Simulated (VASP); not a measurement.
# SnAs (Fm-3m) in VASP: single point with PBEsol

Aim: the single point of SnAs with PBEsol.

All numbers are computed with VASP 6.6.1; they aren't measurements. Logs are shortened: lines on timing, memory, paths and dates and some standing lists are left out, and cuts for length are marked.

## Step 1: The cell of the first run

The structure is cubic, space group Fm-3m (No. 225). Conventional cell: a = 5.712 Å, b = 5.712 Å, c = 5.712 Å, α = 90.00°, β = 90.00°, γ = 90.00°. Sn (site symmetry m-3m) has 6 As at 2.86 Å within 3.8 Å. As (site symmetry m-3m) has 6 Sn at 2.86 Å within 3.8 Å.

## Step 2: Single point, PBEsol

Contents of POSCAR:

```
SnAs
1.0
    0.0000000000      2.8557941406      2.8557941406
    2.8557941406      0.0000000000      2.8557941406
    2.8557941406      2.8557941406      0.0000000000
Sn As
1 1
Direct
    0.0000000000      0.0000000000      0.0000000000
    0.5000000000      0.5000000000      0.5000000000
```

Contents of INCAR.step1:

```
PREC     = Accurate       # precision mode
ENCUT    = 400            # plane-wave cutoff, eV
EDIFF    = 1E-6           # SCF threshold, eV
ISMEAR   = 0              # smearing method
SIGMA    = 0.1            # smearing width, eV
LREAL    = False          # projectors in reciprocal space
LASPH    = True           # aspherical terms in the spheres
NELM     = 120            # most SCF steps
ALGO     = Normal         # electronic algorithm
ISIF     = 2              # what is computed and relaxed
LWAVE    = False          # write WAVECAR
LCHARG   = True           # write CHGCAR
GGA      = PS             # functional
NBANDS   = 16             # bands
GGA_COMPAT= False        
NEDOS    = 2001           # points of the DOS
LORBIT   = 11             # projections on sites
```

Contents of KPOINTS.step1:

```
regular mesh
0
Gamma
  12 12 12
```

Contents of INCAR.step2:

```
PREC     = Accurate       # precision mode
ENCUT    = 400            # plane-wave cutoff, eV
EDIFF    = 1E-6           # SCF threshold, eV
ISMEAR   = -5             # smearing method
SIGMA    = 0.1            # smearing width, eV
LREAL    = False          # projectors in reciprocal space
LASPH    = True           # aspherical terms in the spheres
NELM     = 120            # most SCF steps
ALGO     = Normal         # electronic algorithm
ISIF     = 2              # what is computed and relaxed
LWAVE    = False          # write WAVECAR
LCHARG   = False          # write CHGCAR
GGA      = PS             # functional
LORBIT   = 11             # projections on sites
NEDOS    = 1001           # points of the DOS
ICHARG   = 11             # starting density
GGA_COMPAT= False
```

Contents of KPOINTS.step2:

```
regular mesh
0
Gamma
  18 18 18
```

Potentials or basis: VASP PAW PBE potentials, release 64 (Sn_d, As).

Run with:

```
cat potpaw_PBE.64/Sn_d/POTCAR potpaw_PBE.64/As/POTCAR > POTCAR
cp INCAR.step1 INCAR
cp KPOINTS.step1 KPOINTS
mpirun -np 1 vasp_std > vasp.out
cp INCAR.step2 INCAR
cp KPOINTS.step2 KPOINTS
mpirun -np 1 vasp_std > vasp.out
```

OUTCAR:

```text
PREC = Accurate
   ENCUT = 400
   EDIFF = 1E-6
   ISMEAR = -5
   LREAL = False
   LASPH = True
   NELM = 120
   ISIF = 2
   GGA = PS
   LORBIT = 11
   ICHARG = 11

 ion  position               nearest neighbor table
   1  0.000  0.000  0.000-   2 2.86   2 2.86   2 2.86   2 2.86   2 2.86   2 2.86
   2  0.500  0.500  0.500-   1 2.86   1 2.86   1 2.86   1 2.86   1 2.86   1 2.86

  LATTYP: Found a face centered cubic cell.
 ALAT       =     5.7115882812

  Lattice vectors:

 A1 = (   0.0000000000,   2.8557941406,   2.8557941406)
 A2 = (   2.8557941406,   0.0000000000,   2.8557941406)
 A3 = (   2.8557941406,   2.8557941406,   0.0000000000)

Analysis of symmetry for initial positions (statically):
=====================================================================
 Subroutine PRICEL returns:
 Original cell was already a primitive cell.

 Routine SETGRP: Setting up the symmetry group for a
 face centered cubic supercell.

 Subroutine GETGRP returns: Found 48 space group operations
 (whereof 48 operations were pure point group operations)
 out of a pool of 48 trial point group operations.

The static configuration has the point symmetry O_h .

Analysis of symmetry for dynamics (positions and initial velocities):
=====================================================================
 Subroutine PRICEL returns:
 Original cell was already a primitive cell.

 Routine SETGRP: Setting up the symmetry group for a
 face centered cubic supercell.

 Subroutine GETGRP returns: Found 48 space group operations
 (whereof 48 operations were pure point group operations)
 out of a pool of 48 trial point group operations.

The dynamic configuration has the point symmetry O_h .

 Subroutine INISYM returns: Found 48 space group operations
 (whereof 48 operations are pure point group operations),
 and found     1 'primitive' translations

----------------------------------------------------------------------------------------

                                     Primitive cell

  volume of cell :      46.5812

  direct lattice vectors                    reciprocal lattice vectors
     0.000000000  2.855794141  2.855794141    -0.175082648  0.175082648  0.175082648
     2.855794141  0.000000000  2.855794141     0.175082648 -0.175082648  0.175082648
     2.855794141  2.855794141  0.000000000     0.175082648  0.175082648 -0.175082648

  length of vectors
     4.038702805  4.038702805  4.038702805     0.303252042  0.303252042  0.303252042

  position of ions in fractional coordinates (direct lattice)
     0.000000000  0.000000000  0.000000000
     0.500000000  0.500000000  0.500000000

  ion indices of the primitive-cell ions
   primitive index   ion index
                 1           1
                 2           2

----------------------------------------------------------------------------------------

 KPOINTS: regular mesh

Automatic generation of k-mesh.
 Grid dimensions read from file:
 generate k-points for:   18   18   18

 Generating k-lattice:

  Cartesian coordinates                     Fractional coordinates (reciprocal lattice)
    -0.009726814  0.009726814  0.009726814     0.055555556  0.000000000  0.000000000
     0.009726814 -0.009726814  0.009726814     0.000000000  0.055555556  0.000000000
     0.009726814  0.009726814 -0.009726814     0.000000000  0.000000000  0.055555556

  Length of vectors
     0.016847336  0.016847336  0.016847336

  Shift w.r.t. Gamma in fractional coordinates (k-lattice)
     0.000000000  0.000000000  0.000000000

 TETIRR: Found    806 inequivalent tetrahedra from    34992

 Subroutine IBZKPT returns following result:
 ===========================================

 Found    195 irreducible k-points:

 Following reciprocal coordinates:
            Coordinates               Weight
  0.000000  0.000000  0.000000      1.000000
  0.055556  0.000000  0.000000      8.000000
  0.111111  0.000000  0.000000      8.000000
  0.166667  0.000000  0.000000      8.000000
  0.222222  0.000000  0.000000      8.000000
  0.277778  0.000000  0.000000      8.000000
[... 16 lines left out ...]
 -0.277778  0.055556  0.000000     24.000000
 -0.222222  0.055556  0.000000     24.000000
 [... further k-points ...]
   k-points           NKPTS =    195   k-points in BZ     NKDIM =    195   number of bands    NBANDS=     13
   number of dos      NEDOS =   1001   number of ions     NIONS =      2
   total plane-waves  NPLWV =  21952
   dimension x,y,z NGX =    28 NGY =   28 NGZ =   28
   dimension x,y,z NGXF=    56 NGYF=   56 NGZF=   56
   ions per type =               1   1
   NGX,Y,Z   is equivalent  to a cutoff of  11.53, 11.53, 11.53 a.u.
   NGXF,Y,Z  is equivalent  to a cutoff of  23.05, 23.05, 23.05 a.u.
 SYSTEM =  unknown system
   PREC   = accura    normal or accurate (medium, high low for compatibility)
   ISTART =      0    job   : 0-new  1-cont  2-samecut
   ICHARG =     11    charge: 1-file 2-atom 10-const
   ISPIN  =      1    spin polarized calculation?
   LNONCOLLINEAR =      F non collinear calculations
   LSORBIT =      F    spin-orbit coupling
   LASPH  =      T    aspherical Exc in radial PAW
   ENCUT  =  400.0 eV  29.40 Ry    5.42 a.u.   6.59  6.59  6.59*2*pi/ulx,y,z
   NELM   =    120;   NELMIN=  2; NELMDL=  0     # of ELM steps
   EDIFF  = 0.1E-05   stopping-criterion for ELM
   LREAL  =      F    real-space projection
   EDIFFG = 0.1E-04   stopping-criterion for IOM
   NSW    =      0    number of steps for IOM
   IBRION =     -1    ionic relax: 0-MD 1-quasi-New 2-CG
   NFREE  =      0    steps in history (QN), initial steepest desc. (CG)
   ISIF   =      2    stress and relaxation
   ISYM   =      2    0-nonsym 1-usesym 2-fastsym
   POTIM  = 0.5000    time-step for ionic-motion
   TEBEG  =    0.0;   TEEND  =   0.0 temperature during run
   PSTRESS=    0.0 pullay stress
   NELECT =      19.0000    total number of electrons
   NUPDOWN=      -1.0000    fix difference up-down
   EMIN   =  10.00;   EMAX   =-10.00  energy-range for DOS
   EFERMI =   0.00;   METHOD = LEGACY
   ISMEAR =    -5;   SIGMA  =   0.10  broadening in eV -4-tet -1-fermi 0-gaus
   EFERMI_NEDOS =   21; number of points for ismear=-14 and -15
   IALGO  =     38    algorithm
   IMIX   =      4    mixing-type and parameters
     AMIX     =   0.40;   BMIX     =  1.00
     AMIX_MAG =   1.60;   BMIX_MAG =  1.00
  volume/ion in A,a.u.               =      23.29       157.17
  Fermi-wavevector in a.u.,A,eV,Ry     =   1.214104  2.294323 20.055640  1.474048
  Thomas-Fermi vector in A             =   2.349534
   LORBIT       =     11    0 simple, 1 ext, 2 COOP (PROOUT), +10 PAW based schemes
   GGA     = PS    functional components
   LHFCALC =     F    Hartree Fock is set to
   AEXX    =    0.0000 exact exchange contribution
   IVDW    =     0    specifies the selected vdW correction
   LEPSILON=     F    determine dielectric tensor
   LRPA    =     F    only Hartree local field effects (RPA)
 non-spin polarized calculation
 Fermi weights with tetrahedron method with Bloechl corrections
  energy-cutoff  :      400.00
  volume of cell :       46.58
 maximum number of plane-waves:       877

 number of electron      19.0000005 magnetization

 Free energy of the ion-electron system (eV)
  ---------------------------------------------------
  ext. energy  EPLUGINS =         0.00000000
  ---------------------------------------------------
  free energy    TOTEN  =        -9.54149077 eV

  energy without entropy =       -9.54149077  energy(sigma->0) =       -9.54149077

 E-fermi :   7.0008     XC(G=0): -10.4923

 val. band max:        6.9952381670   @ k =  -0.4444   0.2778   0.1111
 cond. band min:       6.9639085180   @ k =  -0.3889   0.1667   0.0000
 fundamental gap:     -0.0313296490
 Fermi energy:         7.0007527313

 k-point     1 :       0.0000    0.0000    0.0000
  band No.  band energies     occupation
      1     -14.4735      2.00000
      2     -14.4735      2.00000
      3     -14.4586      2.00000
      4     -14.4586      2.00000
      5     -14.4586      2.00000
      6      -6.2489      2.00000
      7       4.3542      2.00000
      8       5.8952      2.00000
      9       5.8952      2.00000
     10       5.8952      2.00000
     11      12.4822      0.00000
     12      12.4823      0.00000
     13      12.4854      0.00000

 k-point     2 :       0.0556    0.0000    0.0000
  band No.  band energies     occupation
      1     -14.4738      2.00000
      2     -14.4738      2.00000
      3     -14.4585      2.00000
      4     -14.4580      2.00000
      5     -14.4580      2.00000
      6      -6.2115      2.00000
      7       3.9734      2.00000
      8       5.8988      2.00000
      9       5.8988      2.00000
     10       6.2034      2.00000
     11      12.1793      0.00000
     12      12.2051      0.00000
     13      12.2051      0.00000

 k-point     3 :       0.1111    0.0000    0.0000
  band No.  band energies     occupation
      1     -14.4748      2.00000
      2     -14.4748      2.00000
      3     -14.4581      2.00000
      4     -14.4564      2.00000
      5     -14.4564      2.00000
      6      -6.0999      2.00000
      7       3.2199      2.00000
      8       5.9115      2.00000
      9       5.9115      2.00000
     10       6.7336      1.80220
     11      11.6177      0.00000
     12      11.6177      0.00000
     13      11.6425      0.00000
[... 305 lines left out ...]
 k-point    23 :      -0.2778    0.0556    0.0000
  band No.  band energies     occupation
      1     -14.4837      2.00000
      2     -14.4816      2.00000
      3     -14.4563      2.00000
      4     -14.4454      2.00000
      5     -14.4429      2.00000
      6      -5.2003      2.00000
      7       0.3953      2.00000
      8       5.4310      2.00000
      9       6.4088      2.00000
     10       8.0466      0.00000
     11       9.0709      0.00000
     12       9.2038      0.00000
     13      10.8809      0.00000

 k-point    24 :      -0.2222    0.0556    0.0000
  band No.  band energies     occupation
      1     -14.4812      2.00000
      2     -14.4787      2.00000
      3     -14.4570      2.00000
      4     -14.4494      2.00000
      5     -14.4468      2.00000
      6      -5.5322      2.00000
      7       1.2071      2.00000
      8       5.4141      2.00000
      9       6.3243      2.00000
     10       7.8730      0.00000
     11       9.6067      0.00000
     12       9.7466      0.00000
     13      11.2552      0.00000

 [... further k-points ...]

------------------------ aborting loop because EDIFF is reached ----------------------------------------

  FORCE on cell =-STRESS in cart. coord.  units (eV):
  Direction    XX          YY          ZZ          XY          YZ          ZX
  --------------------------------------------------------------------------------------
  -------------------------------------------------------------------------------------
  Total        0.1048189      0.1048189      0.1048189      0.0000000     -0.0000000      0.0000000
  in kB        3.6052847      3.6052847      3.6052847      0.0000000     -0.0000000      0.0000000
  external PRESSURE =       3.6052847 kB  Pullay stress =       0.0000000 kB

 VOLUME and BASIS-vectors are now :
 -----------------------------------------------------------------------------
  energy-cutoff  :      400.00
  volume of cell :       46.58
      direct lattice vectors                 reciprocal lattice vectors
     0.000000000  2.855794141  2.855794141    -0.175082648  0.175082648  0.175082648
     2.855794141  0.000000000  2.855794141     0.175082648 -0.175082648  0.175082648
     2.855794141  2.855794141  0.000000000     0.175082648  0.175082648 -0.175082648

 POSITION                                       TOTAL-FORCE (eV/Angst)
 -----------------------------------------------------------------------------------
      0.00000      0.00000      0.00000         0.000000      0.000000      0.000000
      2.85579      2.85579      2.85579        -0.000000     -0.000000     -0.000000
 -----------------------------------------------------------------------------------
    total drift:                               -0.000000      0.000000      0.000000

  FREE ENERGIE OF THE ION-ELECTRON SYSTEM (eV)
  ---------------------------------------------------
  free  energy   TOTEN  =        -9.5414907746 eV

  energy  without entropy=       -9.5414907746  energy(sigma->0) =       -9.54149077

 total charge

# of ion       s       p       d       tot
------------------------------------------
    1        1.225   0.952  10.017  12.193
    2        1.267   1.441   0.034   2.743
--------------------------------------------------
tot          2.492   2.393  10.051  14.936
```

It took 81 s on 1 thread of Intel Xeon (Emerald Rapids), shared host; peak memory 0.22 GiB.

Results:

```yaml
Valence_electrons_inside_the_program's_atomic_spheres: Sn 12.19; As 2.74
```

Caveat: the PAW data sets were made with another functional, which shifts forces and pressure a little; spin-orbit coupling is left out, which moves the levels of the heavy elements; an odd number of electrons without spin polarisation forces a metal; a magnetic or distorted state may lie lower.
